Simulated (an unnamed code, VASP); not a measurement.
## MoP in two plane-wave programs

Aim: how closely do two programs agree when they are given the same cell, functional and k mesh? The structure shown comes from an earlier run, which isn't shown and may have moved the atoms alone.

Program: the unnamed code. Level of theory: plane waves, with VASP 6.6.1 beside it; PBEsol. Results are calculated unless marked as measured.

## Step 1: Starting point

Symmetry: P-6m2, No. 187, hexagonal system. The conventional cell has a = 3.223 Å, b = 3.223 Å, c = 3.191 Å, α = 90.00°, β = 90.00°, γ = 120.00°. Nearest to Mo lie 6 P at 2.45 Å. Nearest to P lie 6 Mo at 2.45 Å. Farther neighbours are not listed.

Coordinates:

```cif
data_structure
_symmetry_space_group_name_H-M 'P-6m2'
_symmetry_Int_Tables_number 187
_cell_length_a 3.2230
_cell_length_b 3.2230
_cell_length_c 3.1910
_cell_angle_alpha 90.000
_cell_angle_beta 90.000
_cell_angle_gamma 120.000
_cell_volume 28.71
loop_
_atom_site_label
_atom_site_type_symbol
_atom_site_symmetry_multiplicity
_atom_site_Wyckoff_symbol
_atom_site_fract_x
_atom_site_fract_y
_atom_site_fract_z
_atom_site_occupancy
Mo1 Mo 1 a 0.00000 0.00000 0.00000 1
P1 P 1 d 0.33333 0.66667 0.50000 1
```

## Step 2: unnamed code: elastic constants, PBEsol

The unnamed code runs on its default PAW (the set named soft_2) files.

Elastic constants are differences of stresses under small strains, so they test the stress and the mesh.

Input file input.yaml:

```yaml
crystal:
  lattice:
    - [3.223, 0.0, 0.0]
    - [-1.6115, 2.7911998764, 0.0]
    - [0.0, 0.0, 3.191]
  atoms:
    - { symbol: Mo, position: [0.0, 0.0, 0.0] }
    - { symbol: P, position: [0.3333333333, 0.6666666667, 0.5] }
kpoints:
  mp_grid: { grid: [18, 18, 16] }
hamiltonian:
  xc: pbesol
scf:
  occupations: { method: fermi_dirac, width: 0.15 }
output:
  forces: true
  stress: true
  eigenvalues: true
elastic:
  mode: relaxed_ion
  amplitude: 0.01
```

The run is started by

```
$ dft run input.yaml --threads 4 --pin off --max-ram 14336MiB --backend cpu --events-out ev --progress --plain --runs-dir out
```

Numbers of over 12 decimals in the logs are rounded to 6 here.

The program printed:

```text
band count auto-derived: 15 (N_el = 19.0; filled up to band 10; 14 by the electrons, moments and atoms)
Engine: dft, x86_64-unknown-linux-gnu
Pseudopotentials: kind: paw
Pseudopotential: Mo, paw, valence charge 14, recommended cutoff 420 eV (normal), Mo.paw
Pseudopotential: P, paw, valence charge 5, recommended cutoff 420 eV (normal), P.paw
Functional definition: PBEsol
  exchange = pbesol_x
  correlation = pbesol_c
Crystal: 2 atoms, lattice volume = 28.706 Å³
Basis set: ecut = 420 eV, 551 PW (Γ), exchange–correlation on 48×48×48 points (8 copies of the dense FFT grid, shifted against one another)
Bands: 15, of which v1, the nominal top of the filled ones, is band 10 counted from 1 (9 counted from 0)
Symmetry: 12 space group operations
Space group: P-6m2 (ITA 187), of the structure as read, at distance tolerance 3.1e-5 Å
k-points: 333 of 5184 (time reversal used)
Non-local potential: Mo, projectors of the file, l = 0: 3, l = 1: 2, l = 2: 2, l = 3: 1
Non-local potential: P, projectors of the file, l = 0: 2, l = 1: 2, l = 2: 2
PAW form: soft (Blöchl's): semilocal exchange-correlation on the pseudo side does not see the compensation charge
PAW frozen core: Mo, regenerated for the run's functional, and the local potential with it (the file was generated under x = pbe(κ = 0.804, μ = 0.219515), c = pbe(β = 0.066725))
PAW frozen core: P, regenerated for the run's functional, and the local potential with it (the file was generated under x = pbe(κ = 0.804, μ = 0.219515), c = pbe(β = 0.066725))
PAW one-centre angular grid: Mo, 590 points (default); XC on 64 Gauss nodes
PAW one-centre angular grid: P, 110 points (default); XC on 64 Gauss nodes
Initial density: superposition of atomic densities (neutral atoms: chi_scale 0, normalization atom), corrected by the library's trained network
Initial wavefunctions: pseudopotential atomic-orbital guess
Functional: x = pbesol(κ = 0.804, μ = 0.123457), c = pbesol(β = 0.046)
SCF iter   1: F=—  HF=-5639.061684 eV  |F-HF|=—  |Δ(HF+E_count)|=         —  Δρ=7.23e-3  dr2=6.14e-3  ethr=1.77e-3  ⟨swp⟩=5.1  Hψ=28663  notcnv=0
preconditioner: auto → none  [metal: Δε(μ)=0.012 eV  Ē_g=9.759 eV  σ=0.150 eV  W_gap=0.02  n_scr=8 (ndim 8)  ℏωp=23.0 eV  f_vac=0.000  D(μ)=0.79/eV (n_scr^D=2)  sad-step TF]
SCF iter   2: F=—  HF=-5639.061530 eV  |F-HF|=—  |Δ(HF+E_count)|=   1.53e-4  Δρ=4.23e-3  dr2=2.34e-3  ethr=3.23e-5  ⟨swp⟩=1.1  Hψ=7710  notcnv=0
SCF iter   3: F=—  HF=-5639.061581 eV  |F-HF|=—  |Δ(HF+E_count)|=   5.04e-5  Δρ=3.16e-4  dr2=2.21e-5  ethr=1.23e-5  ⟨swp⟩=2.6  Hψ=7462  notcnv=0
SCF iter   4: F=—  HF=-5639.061574 eV  |F-HF|=—  |Δ(HF+E_count)|=   6.27e-6  Δρ=5.30e-5  dr2=4.71e-7  ethr=1.16e-7  ⟨swp⟩=2.0  Hψ=7763  notcnv=0
SCF iter   5: F=—  HF=-5639.061575 eV  |F-HF|=—  |Δ(HF+E_count)|=   3.17e-7  Δρ=9.42e-6  dr2=2.44e-8  ethr=2.48e-9  ⟨swp⟩=2.9  Hψ=8664  notcnv=0
SCF iter   6: F=—  HF=-5639.061575 eV  |F-HF|=—  |Δ(HF+E_count)|=   4.90e-9  Δρ=1.80e-6  dr2=5.84e-10  ethr=1.28e-10  ⟨swp⟩=2.3  Hψ=7404  notcnv=0
SCF iter   7: F=—  HF=-5639.061575 eV  |F-HF|=—  |Δ(HF+E_count)|=  4.18e-11  Δρ=3.17e-7  dr2=8.85e-12  ethr=3.07e-12  ⟨swp⟩=2.9  Hψ=8816  notcnv=0
SCF iter   8: F=—  HF=-5639.061575 eV  |F-HF|=—  |Δ(HF+E_count)|=  7.28e-12  Δρ=2.61e-8  dr2=1.33e-13  ethr=4.66e-14 (applied; sched 1.00e-12)  ⟨swp⟩=2.4  Hψ=7850  notcnv=0
SCF iter   9: F=-5639.061575 eV  HF=-5639.061575 eV  |F-HF|=1.82e-12  |Δ(HF+E_count)|=    0.00e0  Δρ=3.73e-9  dr2=4.65e-15  ethr=1.00e-12  ⟨swp⟩=4.0  Hψ=14340  notcnv=0
the search or the solves at the SCF's close seem to have found levels that the self-consistency loop had missed (the run counts 1). By its estimate they hold under 1e-12 electrons; where the run keeps them, the occupations were computed again with them
SCF 1 converged in 9 iterations: F = -5639.061575 eV  dr2 = 4.65e-15
  greatest PAW one-centre occupation: 0.999 electrons in one spin orbital (limit 2), on the Mo atom at site 0 (counted from 0), in its partial waves of l = 0
Crystal: 2 atoms, lattice volume = 28.132 Å³
Basis set: ecut = 420 eV, 547 PW (Γ), exchange–correlation on 48×48×48 points (8 copies of the dense FFT grid, shifted against one another)
Symmetry: 4 space group operations
k-points: 819 of 5184 (time reversal used)
Initial density: handed on by an earlier stage of this run
Initial wavefunctions: pseudopotential atomic-orbital guess (no wavefunctions were taken with the density)
iter 1 solved again at ethr=1.87e-3 eV; its pass at ethr=3.10e-3 eV (dr2=3.55e-1 eV) is discarded
[...]
preconditioner: auto → none  [metal: Δε(μ)=0.002 eV  Ē_g=9.981 eV  σ=0.150 eV  W_gap=0.00  n_scr=8 (ndim 8)  ℏωp=23.2 eV  f_vac=0.000  D(μ)=0.78/eV (n_scr^D=2)]
[...]
SCF 38 converged in 9 iterations: F = -5639.055403 eV  dr2 = 2.17e-20
relax step   3: F+E_penalty+E_count = -5639.05540341 eV  Δ(F+E_penalty+E_count) = -1.055e-8 eV  max|allowed force component| = 1.641e-6 eV/Å  Δτ_max = 0.0000 Å  (9 SCF iters, accepted)
[...]
SCF iter   3: F=—  HF=-5639.055403 eV  |F-HF|=—  |Δ(HF+E_count)|=  9.09e-13  Δρ=4.31e-8  dr2=1.97e-13  ethr=2.79e-15 (applied; sched 1.00e-12)  ⟨swp⟩=1.0  Hψ=20685  notcnv=0
[...]
iter 7 did not close the SCF: its close was put off for the readings that it lacked (scf_convergence_deferred on its scf_iter line)
SCF iter   7: F=-5639.055403 eV  HF=-5639.055403 eV  |F-HF|=9.09e-13  |Δ(HF+E_count)|=  9.09e-13  Δρ=7.81e-9  dr2=5.79e-15  ethr=5.26e-16 (applied; sched 1.00e-12)  ⟨swp⟩=1.0  Hψ=20685  notcnv=0
SCF iter   8: F=-5639.055403 eV  HF=-5639.055403 eV  |F-HF|=1.82e-12  |Δ(HF+E_count)|=  2.73e-12  Δρ=4.14e-9  dr2=1.62e-15  ethr=1.00e-12  ⟨swp⟩=1.3  Hψ=47294  notcnv=0
SCF 39 converged in 8 iterations: F = -5639.055403 eV  dr2 = 1.62e-15
SCF converged after 9 iterations
Free energy (F): -5639.061575 eV
Harris-Foulkes:  -5639.061575 eV  (|F-HF|=1.82e-12)
Internal energy: -5639.002499 eV  (E = F + TS)
E sigma→0 (E₀):  -5639.032037 eV
Entropy (-TS):   -0.059075 eV (-29.538 meV/atom)
Fermi energy:    17.166767 eV
--- Per-component energies (eV) ---
  E_band       = -64.105326
  E_kinetic    = 517.129845
  E_local      = -1027.189935  (includes V_loc(G=0)·N_el)
  E_nonlocal   = 178.377450
  E_hartree    = 356.577999
  E_xc         = -245.972246
  E_vxc        = -292.555490  (∫ρ·V_xc dr)
  E_paw        = -3698.181282  (= ΣΔE_a)
  E_vpaw       = -153.023239  (= ΣTr[D̂ρ^β])
  E_aug_tail   = 0.000048  (compensation charges beyond the density's cutoff)
  E_ewald      = -1719.999773
  E_core_change = 0.255395  (= ΣΔE_core)
  E_smearing   = -0.059075  (= −TS)
  E_closure    = 0.000000  (closes the sum)
  Σ components = -5639.061575   (vs F -5639.061575, Δ=0.00e0)
--- Forces (eV/Å), atoms counted from 1 ---
  atom   1  Mo     0.00000000    -0.00000000     0.00000000
  atom   2  P      0.00000000    -0.00000000     0.00000000
  max |Σ_I F_I| component: 1.48e-16 eV/Å
--- Stress (GPa, compression-positive) ---
       -3.004554      -0.000000       0.000000
        0.000000      -3.004554       0.000000
        0.000000       0.000000      -4.396634
  P = ⅓ Tr σ = -3.4686 GPa (-34.686 kbar)
--- Band table (eV; the first three rows and the last of 333) ---
  k-point 0: bands = [... 6 lower, 13.8500, 13.8500, 16.4583, 17.4286, 17.4286, 21.2940, 21.2940, 22.6505, ... 1 higher]
  k-point 1: bands = [... 6 lower, 13.8801, 13.8801, 16.4189, 17.2591, 17.2591, 21.4342, 21.4342, 22.7053, ... 1 higher]
  k-point 2: bands = [... 6 lower, 13.9672, 13.9672, 16.3840, 16.8519, 16.8519, 21.6805, 21.6805, 22.8598, ... 1 higher]
  k-point 332: bands = [... 6 lower, 11.4520, 13.9155, 15.8166, 18.6834, 20.4657, 21.3707, 21.3829, 22.1070, ... 1 higher]
--- Elastic constants: 3 strain directions × 4 members + reference (group order 12) ---
  dense FFT box of the reference and of every strained cell: 24×24×24
  strains applied: 11, 33, 23; error gains: componentwise 1.00 (the most a stress slope's error grows in a printed constant), spectral 1.41 (1 for all six strains in a standard setting)
  C = ∂σ_k/∂η_j (tension-positive GPa; Voigt order 11 22 33 23 13 12):
       343.304    120.145    155.355      0.000      0.000      0.000
       120.145    343.304    155.355      0.000      0.000      0.000
       153.964    153.964    484.332      0.000      0.000      0.000
         0.000      0.000      0.000    174.162      0.000      0.000
         0.000      0.000      0.000      0.000    174.162      0.000
         0.000      0.000      0.000      0.000      0.000    111.579
  reference stress σ⁰ (GPa):      3.005      3.005      4.397     -0.000     -0.000      0.000
  C* (energy form; C + prestress term) asymmetry max|C*_kj − C*_jk| = 1.313e-3 GPa — a small one proves nothing (zero by symmetry where the batch's group is 432, −43m or m−3m); a large one is finite-difference/SCF noise where every solve meets its electron count
  moduli (Voigt/Reuss/Hill, GPa): K = 225.54/217.12/221.33   G = 141.41/134.88/138.15   E = 343.06   ν = 0.242
  mechanically stable: yes (min eigenvalue of sym C = 111.58 GPa)
  strain η (Voigt 11):  stress-route row diagonal C_11 = 343.30 GPa, energy-path curvature d²(F+E_count+ΔE)/dδ²/Ω₀ = 343.30 GPa
    cells at ±δ against ±2δ: C11 343.47 and 343.97 GPa, apart by 0.15 % of the column's largest entry
         δ    σ_11 (GPa)             F (eV)   n_scf  n_hpsi   n_pw
    -2.000e-2      -4.3362       -5639.0594781       8  195169    566   relax 4 steps, max|allowed force component| 1.27e-5 eV/Å
    -1.000e-2      -0.5454       -5639.0638138       8  195164    577   relax 3 steps, max|allowed force component| 6.44e-6 eV/Å
     1.000e-2       6.3240       -5639.0531844       8  197135    585   relax 3 steps, max|allowed force component| 8.87e-6 eV/Å
     2.000e-2       9.4227       -5639.0390452       8  196917    593   relax 3 steps, max|allowed force component| 1.27e-5 eV/Å
  strain η (Voigt 33):  stress-route row diagonal C_33 = 484.33 GPa, energy-path curvature d²(F+E_count+ΔE)/dδ²/Ω₀ = 484.33 GPa
    cells at ±δ against ±2δ: C23 155.55 and 156.13 GPa, apart by 0.12 % of the column's largest entry
         δ    σ_33 (GPa)             F (eV)   n_scf  n_hpsi   n_pw
    -2.000e-2      -5.8888       -5639.0592610       8   94272    569   relax 0 steps, max|allowed force component| 3.70e-17 eV/Å
    -1.000e-2      -0.5956       -5639.0650257       4   81448    580   relax 0 steps, max|allowed force component| 5.78e-19 eV/Å
     1.000e-2       9.0922       -5639.0494472       4   80973    587   relax 0 steps, max|allowed force component| 0.00e0 eV/Å
     2.000e-2      13.4940       -5639.0291682       7   82675    587   relax 0 steps, max|allowed force component| 9.25e-18 eV/Å
  strain η (Voigt 23):  stress-route row diagonal C_44 = 174.16 GPa, energy-path curvature d²(F+E_count+ΔE)/dδ²/Ω₀ = 172.31 GPa
    cells at ±δ against ±2δ: C44 174.10 and 173.93 GPa, apart by 0.10 % of the column's largest entry
         δ    σ_23 (GPa)             F (eV)   n_scf  n_hpsi   n_pw
    -2.000e-2      -3.4785       -5639.0554034       8  329426    579   relax 4 steps, max|allowed force component| 3.12e-5 eV/Å
    -1.000e-2      -1.7410       -5639.0600319       8  329212    581   relax 3 steps, max|allowed force component| 3.44e-7 eV/Å
     1.000e-2       1.7410       -5639.0600319       8  329453    581   relax 3 steps, max|allowed force component| 2.70e-6 eV/Å
     2.000e-2       3.4785       -5639.0554034       8  329733    579   relax 3 steps, max|allowed force component| 1.64e-6 eV/Å
```

The job ended after 3.8 min (4 threads of AMD EPYC 7R13 (Zen 3), shared host; peak memory 1 GiB).

[end of part 1 of 2]

[Lines on the potential files, build, host, timing and source positions are cut from VASP's logs without a mark.]

[Logs are printed without paths, hosts, clocks, repeated set-up lines and the standing remarks that a program may print on its own settings, such as how far it seeks lower states.]

[Hosts, paths, dates, database ids (printed as entryN), source tags and the programs' standing remarks are cut or masked in the printed files.]

[VASP runs that did not converge can be left out without a line of their own.]
